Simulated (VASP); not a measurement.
# EuIr2 (Fd-3m) in VASP: further runs

Runs on EuIr2. Level: PBEsol. Tasks: single point.

Everything below comes from runs of VASP 6.6.1. Logs are shortened: lines on timing, memory, paths and dates and some standing lists are left out, and cuts for length are marked.

### Step 1. The cell of the first run

The structure is cubic, space group Fd-3m (No. 227). Conventional cell: a = 7.634 Å, b = 7.634 Å, c = 7.634 Å, α = 90.00°, β = 90.00°, γ = 90.00°. Eu (site symmetry -43m) has 12 Ir at 3.16 Å and 4 Eu at 3.31 Å within 4.2 Å. Ir (site symmetry -3m) has 6 Ir at 2.70 Å and 6 Eu at 3.16 Å within 3.6 Å.

### Step 2. Single point, PBEsol, collinear spin, antiferromagnetic start

The input, INCAR:

```
SYSTEM = EuIr2
ALGO = Normal ; EDIFF = 1E-6
ENCUT = 520 ; GGA = PS
ISIF = 2 ; ISMEAR = 1
ISPIN = 2 ; LASPH = .TRUE.
LCHARG = .TRUE. ; LELF = .TRUE.
LMAXMIX = 6 ; LORBIT = 11
LREAL = .FALSE. ; LVHAR = .TRUE.
LWAVE = .FALSE. ; MAGMOM = 4.9 -4.9 0 0 0 0
NBANDS = 48 ; NELM = 150
PREC = Accurate ; SIGMA = 0.25
```

The input, KPOINTS:

```
k-points
0
G
  6 6 6
  0 0 0
```

The input, POSCAR:

```
EuIr2
1.0
    0.0000000000      3.8170700000      3.8170700000
    3.8170700000      0.0000000000      3.8170700000
    3.8170700000      3.8170700000      0.0000000000
Eu Ir
2 4
Direct
    0.7500000000      0.7500000000      0.7500000000
    0.5000000000      0.5000000000      0.5000000000
    0.1250000000      0.6250000000      0.1250000000
    0.1250000000      0.1250000000      0.6250000000
    0.6250000000      0.1250000000      0.1250000000
    0.1250000000      0.1250000000      0.1250000000
```

Potentials or basis: VASP PAW PBE potentials, release 64 (Eu, Ir).

Command:

```console
$ cat potpaw_PBE.64/Eu/POTCAR potpaw_PBE.64/Ir/POTCAR > POTCAR
$ mpirun -np 1 vasp_std > vasp.out
```

OUTCAR:

```text
SYSTEM = EuIr2
   EDIFF = 1E-6
   ENCUT = 520
   GGA = PS
   ISIF = 2
   ISMEAR = 1
   ISPIN = 2
   LASPH = .TRUE.
   LORBIT = 11
   LREAL = .FALSE.
   NELM = 150
   PREC = Accurate

 ion  position               nearest neighbor table
   1  0.750  0.750  0.750-   3 3.16   4 3.16   5 3.16   6 3.16   6 3.16   6 3.16   4 3.16   5 3.16
                             3 3.16   3 3.16   4 3.16   5 3.16   2 3.31   2 3.31   2 3.31   2 3.31
   2  0.500  0.500  0.500-   6 3.16   6 3.16   3 3.16   4 3.16   5 3.16   4 3.16   3 3.16   5 3.16
                             6 3.16   3 3.16   4 3.16   5 3.16   1 3.31   1 3.31   1 3.31   1 3.31
   3  0.125  0.625  0.125-   6 2.70   4 2.70   4 2.70   5 2.70   6 2.70   5 2.70   1 3.16   2 3.16
                             2 3.16   1 3.16   2 3.16   1 3.16
   4  0.125  0.125  0.625-   6 2.70   3 2.70   5 2.70   6 2.70   3 2.70   5 2.70   1 3.16   2 3.16
                             2 3.16   1 3.16   2 3.16   1 3.16
   5  0.625  0.125  0.125-   6 2.70   4 2.70   3 2.70   3 2.70   4 2.70   6 2.70   1 3.16   2 3.16
                             1 3.16   2 3.16   1 3.16   2 3.16
   6  0.125  0.125  0.125-   3 2.70   4 2.70   5 2.70   4 2.70   3 2.70   5 2.70   2 3.16   1 3.16
                             2 3.16   1 3.16   2 3.16   1 3.16

  LATTYP: Found a face centered cubic cell.
 ALAT       =     7.6341400000

  Lattice vectors:

 A1 = (   0.0000000000,   3.8170700000,   3.8170700000)
 A2 = (   3.8170700000,   0.0000000000,   3.8170700000)
 A3 = (   3.8170700000,   3.8170700000,   0.0000000000)

Analysis of symmetry for initial positions (statically):
=====================================================================
 Subroutine PRICEL returns:
 Original cell was already a primitive cell.

 Routine SETGRP: Setting up the symmetry group for a
 face centered cubic supercell.

 Subroutine GETGRP returns: Found 48 space group operations
 (whereof 24 operations were pure point group operations)
 out of a pool of 48 trial point group operations.

The static configuration has the point symmetry T_d .
 The point group associated with its full space group is O_h .

Analysis of symmetry for dynamics (positions and initial velocities):
=====================================================================
 Subroutine PRICEL returns:
 Original cell was already a primitive cell.

 Routine SETGRP: Setting up the symmetry group for a
 face centered cubic supercell.

 Subroutine GETGRP returns: Found 48 space group operations
 (whereof 24 operations were pure point group operations)
 out of a pool of 48 trial point group operations.

The dynamic configuration has the point symmetry T_d .
 The point group associated with its full space group is O_h .

Analysis of structural, dynamic, and magnetic symmetry:
=====================================================================
 Subroutine PRICEL returns:
 Original cell was already a primitive cell.

 Routine SETGRP: Setting up the symmetry group for a
 face centered cubic supercell.

 Subroutine GETGRP returns: Found 48 space group operations
 (whereof 24 operations were pure point group operations)
 out of a pool of 48 trial point group operations.

The overall configuration has the point symmetry T_d .
 The point group associated with its full space group is O_h .

 Subroutine INISYM returns: Found 48 space group operations
 (whereof 24 operations are pure point group operations),
 and found     1 'primitive' translations

----------------------------------------------------------------------------------------

                                     Primitive cell

  volume of cell :     111.2296

  direct lattice vectors                    reciprocal lattice vectors
     0.000000000  3.817070000  3.817070000    -0.130990524  0.130990524  0.130990524
     3.817070000  0.000000000  3.817070000     0.130990524 -0.130990524  0.130990524
     3.817070000  3.817070000  0.000000000     0.130990524  0.130990524 -0.130990524

  length of vectors
     5.398152163  5.398152163  5.398152163     0.226882243  0.226882243  0.226882243

  position of ions in fractional coordinates (direct lattice)
     0.750000000  0.750000000  0.750000000
[... 60 lines left out ...]
   number of dos      NEDOS =    301   number of ions     NIONS =      6
   total plane-waves  NPLWV =  64000
   dimension x,y,z NGX =    40 NGY =   40 NGZ =   40
   dimension x,y,z NGXF=    80 NGYF=   80 NGZF=   80
   ions per type =               2   4
   NGX,Y,Z   is equivalent  to a cutoff of  12.32, 12.32, 12.32 a.u.
   NGXF,Y,Z  is equivalent  to a cutoff of  24.64, 24.64, 24.64 a.u.
 SYSTEM =  EuIr2
   PREC   = accura    normal or accurate (medium, high low for compatibility)
   ISTART =      0    job   : 0-new  1-cont  2-samecut
   ICHARG =      2    charge: 1-file 2-atom 10-const
   ISPIN  =      2    spin polarized calculation?
   LNONCOLLINEAR =      F non collinear calculations
   LSORBIT =      F    spin-orbit coupling
   LASPH  =      T    aspherical Exc in radial PAW
   ENCUT  =  520.0 eV  38.22 Ry    6.18 a.u.  10.04 10.04 10.04*2*pi/ulx,y,z
   NELM   =    150;   NELMIN=  2; NELMDL= -5     # of ELM steps
   EDIFF  = 0.1E-05   stopping-criterion for ELM
   LREAL  =      F    real-space projection
   EDIFFG = 0.1E-04   stopping-criterion for IOM
   NSW    =      0    number of steps for IOM
   IBRION =     -1    ionic relax: 0-MD 1-quasi-New 2-CG
   NFREE  =      0    steps in history (QN), initial steepest desc. (CG)
   ISIF   =      2    stress and relaxation
   ISYM   =      2    0-nonsym 1-usesym 2-fastsym
   POTIM  = 0.5000    time-step for ionic-motion
   TEBEG  =    0.0;   TEEND  =   0.0 temperature during run
   PSTRESS=    0.0 pullay stress
   NELECT =      70.0000    total number of electrons
   NUPDOWN=      -1.0000    fix difference up-down
   EMIN   =  10.00;   EMAX   =-10.00  energy-range for DOS
   EFERMI =   0.00;   METHOD = LEGACY
   ISMEAR =     1;   SIGMA  =   0.25  broadening in eV -4-tet -1-fermi 0-gaus
   EFERMI_NEDOS =   21; number of points for ismear=-14 and -15
   IALGO  =     38    algorithm
   IMIX   =      4    mixing-type and parameters
     AMIX     =   0.40;   BMIX     =  1.00
     AMIX_MAG =   1.60;   BMIX_MAG =  1.00
  volume/ion in A,a.u.               =      18.54       125.10
  Fermi-wavevector in a.u.,A,eV,Ry     =   1.402924  2.651141 26.778918  1.968195
  Thomas-Fermi vector in A             =   2.525637
   LORBIT       =     11    0 simple, 1 ext, 2 COOP (PROOUT), +10 PAW based schemes
   GGA     = PS    functional components
   LHFCALC =     F    Hartree Fock is set to
   AEXX    =    0.0000 exact exchange contribution
   IVDW    =     0    specifies the selected vdW correction
   LEPSILON=     F    determine dielectric tensor
   LRPA    =     F    only Hartree local field effects (RPA)
 spin polarized calculation
 Methfessel and Paxton  Order N= 1 SIGMA  =   0.25
  energy-cutoff  :      520.00
  volume of cell :      111.23
 maximum number of plane-waves:      3024
   NGX = 21   NGY = 21   NGZ = 21

 number of electron      69.9999993 magnetization      -0.0000000

 number of electron      69.9999993 magnetization       0.0000000

 Free energy of the ion-electron system (eV)
  ---------------------------------------------------
  ext. energy  EPLUGINS =         0.00000000
  ---------------------------------------------------
  free energy    TOTEN  =       -65.82287247 eV

  energy without entropy =      -65.83091516  energy(sigma->0) =      -65.82555337

 E-fermi :   6.2618     XC(G=0): -12.6186

 val. band max:        6.2584984532   @ k =   0.5000   0.0000   0.0000
 cond. band min:       6.2665919963   @ k =  -0.3333   0.3333   0.1667
 fundamental gap:      0.0080935431
 Fermi energy:         6.2617964137

 spin component 1

 k-point     1 :       0.0000    0.0000    0.0000
  band No.  band energies     occupation
      1     -34.5958      1.00000
      2     -31.6717      1.00000
      3     -13.3945      1.00000
      4     -13.3945      1.00000
      5     -13.3945      1.00000
      6     -11.2461      1.00000
[... 789 lines left out ...]
     46      10.5838     -0.00000
     47      10.6291     -0.00000
 Fermi energy:         6.2617964137

 spin component 2

 k-point     1 :       0.0000    0.0000    0.0000
  band No.  band energies     occupation
      1     -34.5958      1.00000
      2     -31.6717      1.00000
      3     -13.3945      1.00000
      4     -13.3945      1.00000
      5     -13.3945      1.00000
      6     -11.2461      1.00000
[... 789 lines left out ...]
     46      10.5838     -0.00000
     47      10.6261     -0.00000
 [bands above 47 left out]

------------------------ aborting loop because EDIFF is reached ----------------------------------------

  FORCE on cell =-STRESS in cart. coord.  units (eV):
  Direction    XX          YY          ZZ          XY          YZ          ZX
  --------------------------------------------------------------------------------------
  -------------------------------------------------------------------------------------
  Total       -4.0183369     -4.0183369     -4.0183369      0.0000000      0.0000000      0.0000000
  in kB      -57.8810709    -57.8810709    -57.8810709      0.0000000      0.0000000      0.0000000
  external PRESSURE =     -57.8810709 kB  Pullay stress =       0.0000000 kB

 VOLUME and BASIS-vectors are now :
 -----------------------------------------------------------------------------
  energy-cutoff  :      520.00
  volume of cell :      111.23
      direct lattice vectors                 reciprocal lattice vectors
     0.000000000  3.817070000  3.817070000    -0.130990524  0.130990524  0.130990524
     3.817070000  0.000000000  3.817070000     0.130990524 -0.130990524  0.130990524
     3.817070000  3.817070000  0.000000000     0.130990524  0.130990524 -0.130990524

 POSITION                                       TOTAL-FORCE (eV/Angst)
 -----------------------------------------------------------------------------------
      5.72560      5.72560      5.72560         0.000000      0.000000      0.000000
      3.81707      3.81707      3.81707        -0.000000     -0.000000     -0.000000
      2.86280      0.95427      2.86280        -0.000000      0.000000      0.000000
      2.86280      2.86280      0.95427        -0.000000      0.000000      0.000000
      0.95427      2.86280      2.86280        -0.000000      0.000000      0.000000
      0.95427      0.95427      0.95427        -0.000000      0.000000      0.000000
 -----------------------------------------------------------------------------------
    total drift:                               -0.000000     -0.000000      0.000000

  FREE ENERGIE OF THE ION-ELECTRON SYSTEM (eV)
  ---------------------------------------------------
  free  energy   TOTEN  =       -65.8228724705 eV

  energy  without entropy=      -65.8309151571  energy(sigma->0) =      -65.82555337

 total charge

# of ion       s       p       d       f       tot
--------------------------------------------------
    1        2.057   5.710   0.517   6.442  14.726
    2        2.057   5.710   0.517   6.442  14.726
    3        0.726   0.545   7.002   0.000   8.273
    4        0.726   0.545   7.002   0.000   8.273
    5        0.726   0.545   7.002   0.000   8.273
    6        0.726   0.545   7.002   0.000   8.273
--------------------------------------------------
tot          7.020  13.599  29.042  12.884  62.545

 magnetization (x)

# of ion       s       p       d       f       tot
--------------------------------------------------
    1       -0.006  -0.090   0.079   6.364   6.347
    2        0.006   0.090  -0.079  -6.364  -6.347
    3        0.000   0.000   0.000   0.000   0.000
    4        0.000   0.000   0.000   0.000   0.000
    5        0.000   0.000   0.000   0.000   0.000
    6        0.000   0.000   0.000   0.000   0.000
--------------------------------------------------
tot          0.000   0.000  -0.000   0.000  -0.000
```

It took 7.4 min on 1 thread of Intel Xeon 6975P-C (Granite Rapids), shared host; peak memory 0.37 GiB.

Results:

```yaml
Free_energy: -65.8229 eV
Pressure: -5.8 GPa
Band_gap_on_the_k_mesh: zero (filled and empty bands overlap)
Net_moment: 0.00 μB per cell
Site_moments: Eu +6.35, -6.35; Ir +0.00 μB
Valence_electrons_inside_the_program's_atomic_spheres: Eu 14.73; Ir 8.27
```

Caveat: the cell stands under tension; the antiferromagnetic order is the one typed at the start, and another may lie lower; the PAW data sets were made with another functional, which shifts forces and pressure a little; spin-orbit coupling is left out, which moves the levels of the heavy elements; semilocal functionals describe open f shells poorly, which spoils levels, moments and volumes. The state reached can hang on the start; a lower one may exist.

### Step 3. Single point, PBEsol, collinear spin, antiferromagnetic start

The input, INCAR:

```
  PREC = Accurate
  ENCUT = 520
  EDIFF = 1E-7
  ISMEAR = 1
  SIGMA = 0.15
  LREAL = F
  LASPH = T
  NELM = 150
  ALGO = Normal
  ISIF = 2
  LWAVE = F
  LCHARG = F
  ISPIN = 2
  MAGMOM = 4.9 -4.9 0 0 0 0
  LORBIT = 11
  LMAXMIX = 6
  GGA = PS
  NBANDS = 48
```

The input, KPOINTS:

```
Automatic mesh
0
Gamma
  6 6 6
```

POSCAR is that of step 2.

Potentials or basis: VASP PAW PBE potentials, release 64 (Eu, Ir).

Command:

```console
$ cat potpaw_PBE.64/Eu/POTCAR potpaw_PBE.64/Ir/POTCAR > POTCAR
$ mpirun -np 1 vasp_std > vasp.out
```

OUTCAR:

```text
PREC = Accurate
   ENCUT = 520
   EDIFF = 1E-7
   ISMEAR = 1
   LREAL = F
   LASPH = T
   NELM = 150
   ISIF = 2
   ISPIN = 2
   LORBIT = 11
   GGA = PS

 ion  position               nearest neighbor table
   1  0.750  0.750  0.750-   3 3.16   4 3.16   5 3.16   6 3.16   6 3.16   6 3.16   4 3.16   5 3.16
                             3 3.16   3 3.16   4 3.16   5 3.16   2 3.31   2 3.31   2 3.31   2 3.31
   2  0.500  0.500  0.500-   6 3.16   6 3.16   3 3.16   4 3.16   5 3.16   4 3.16   3 3.16   5 3.16
                             6 3.16   3 3.16   4 3.16   5 3.16   1 3.31   1 3.31   1 3.31   1 3.31
   3  0.125  0.625  0.125-   6 2.70   4 2.70   4 2.70   5 2.70   6 2.70   5 2.70   1 3.16   2 3.16
                             2 3.16   1 3.16   2 3.16   1 3.16
   4  0.125  0.125  0.625-   6 2.70   3 2.70   5 2.70   6 2.70   3 2.70   5 2.70   1 3.16   2 3.16
                             2 3.16   1 3.16   2 3.16   1 3.16
   5  0.625  0.125  0.125-   6 2.70   4 2.70   3 2.70   3 2.70   4 2.70   6 2.70   1 3.16   2 3.16
                             1 3.16   2 3.16   1 3.16   2 3.16
   6  0.125  0.125  0.125-   3 2.70   4 2.70   5 2.70   4 2.70   3 2.70   5 2.70   2 3.16   1 3.16
                             2 3.16   1 3.16   2 3.16   1 3.16
[... 1823 lines left out ...]
  external PRESSURE =     -57.3872898 kB  Pullay stress =       0.0000000 kB

 VOLUME and BASIS-vectors are now :
 -----------------------------------------------------------------------------
  energy-cutoff  :      520.00
  volume of cell :      111.23
      direct lattice vectors                 reciprocal lattice vectors
     0.000000000  3.817070000  3.817070000    -0.130990524  0.130990524  0.130990524
     3.817070000  0.000000000  3.817070000     0.130990524 -0.130990524  0.130990524
     3.817070000  3.817070000  0.000000000     0.130990524  0.130990524 -0.130990524

 POSITION                                       TOTAL-FORCE (eV/Angst)
 -----------------------------------------------------------------------------------
      5.72560      5.72560      5.72560         0.000000      0.000000      0.000000
      3.81707      3.81707      3.81707        -0.000000     -0.000000     -0.000000
      2.86280      0.95427      2.86280         0.000000     -0.000000      0.000000
      2.86280      2.86280      0.95427         0.000000     -0.000000     -0.000000
      0.95427      2.86280      2.86280         0.000000     -0.000000      0.000000
      0.95427      0.95427      0.95427         0.000000     -0.000000     -0.000000
 -----------------------------------------------------------------------------------
    total drift:                               -0.000000     -0.000000      0.000000

  FREE ENERGIE OF THE ION-ELECTRON SYSTEM (eV)
  ---------------------------------------------------
  free  energy   TOTEN  =       -65.8272722570 eV

  energy  without entropy=      -65.8319228590  energy(sigma->0) =      -65.82882246

 total charge

# of ion       s       p       d       f       tot
--------------------------------------------------
    1        2.057   5.710   0.516   6.445  14.729
    2        2.057   5.710   0.516   6.445  14.729
    3        0.727   0.544   7.002   0.000   8.273
    4        0.727   0.544   7.002   0.000   8.273
    5        0.727   0.544   7.002   0.000   8.273
    6        0.727   0.544   7.002   0.000   8.273
--------------------------------------------------
tot          7.020  13.598  29.040  12.890  62.549

 magnetization (x)

# of ion       s       p       d       f       tot
--------------------------------------------------
    1       -0.006  -0.090   0.078   6.368   6.350
    2        0.006   0.090  -0.078  -6.368  -6.350
    3        0.000   0.000   0.000   0.000   0.000
    4        0.000   0.000   0.000   0.000   0.000
    5        0.000   0.000   0.000   0.000   0.000
    6        0.000   0.000   0.000   0.000   0.000
--------------------------------------------------
tot          0.000   0.000   0.000   0.000   0.000
```

stdout:

```text
POSCAR found type information on POSCAR EuIr
 POSCAR found :  2 types and       6 ions
 scaLAPACK will be used
 -----------------------------------------------------------------------------
|                                                                             |
|                                                                             |
|     You enforced a specific xc type in the INCAR file but a different       |
|     I HOPE YOU KNOW WHAT YOU ARE DOING!                                     |
|                                                                             |
 -----------------------------------------------------------------------------

 LDA part: xc-table for (Slater+PW92), standard interpolation
 POSCAR, INCAR and KPOINTS ok, starting setup
 FFT: planning ... GRIDC
 FFT: planning ... GRID_SOFT
 FFT: planning ... GRID
 WAVECAR not read
 entering main loop
```

It took 14 min on 1 thread of Intel Xeon 6975P-C (Granite Rapids), shared host; peak memory 0.37 GiB.

What came out:

```
Free energy                                           : -65.8273 eV
Pressure                                              : -5.7 GPa
Band gap on the k mesh                                : zero (filled and empty bands overlap)
Net moment                                            : 0.00 μB per cell
Site moments                                          : Eu +6.35, -6.35; Ir +0.00 μB
Valence electrons inside the program's atomic spheres : Eu 14.73; Ir 8.27
```

Levels at points of the mesh, in eV from the Fermi level:
Spin up:
```
           k point  band 31  band 32  band 33  band 34  band 35  band 36  band 37  band 38  band 39  band 40
(0.00, 0.00, 0.00)    -0.12    -0.12    -0.12    -0.06    -0.06     0.87     0.87     0.87     1.17     2.22
(0.50, 0.00, 0.00)    -0.29    -0.22    -0.22     0.01     0.02     0.02     1.59     1.82     1.82     2.22
(0.50, 0.50, 0.00)    -0.30    -0.29    -0.22    -0.22    -0.21    -0.07    -0.07     1.24     1.35     3.28
```
Spin down:
```
           k point  band 31  band 32  band 33  band 34  band 35  band 36  band 37  band 38  band 39  band 40
(0.00, 0.00, 0.00)    -0.12    -0.12    -0.12    -0.06    -0.06     0.87     0.87     0.87     1.17     2.22
(0.50, 0.00, 0.00)    -0.29    -0.22    -0.22     0.01     0.02     0.02     1.59     1.82     1.82     2.22
(0.50, 0.50, 0.00)    -0.30    -0.29    -0.22    -0.22    -0.21    -0.07    -0.07     1.24     1.35     3.28
```

Caveat: the cell stands under tension; the antiferromagnetic order is the one typed at the start, and another may lie lower; the PAW data sets were made with another functional, which shifts forces and pressure a little; spin-orbit coupling is left out, which moves the levels of the heavy elements; semilocal functionals describe open f shells poorly, which spoils levels, moments and volumes. The state reached can hang on the start; a lower one may exist.

(Continued in part 2 of 2.)

The gap in the log of VASP goes by the Fermi energy; the results here count the filled bands.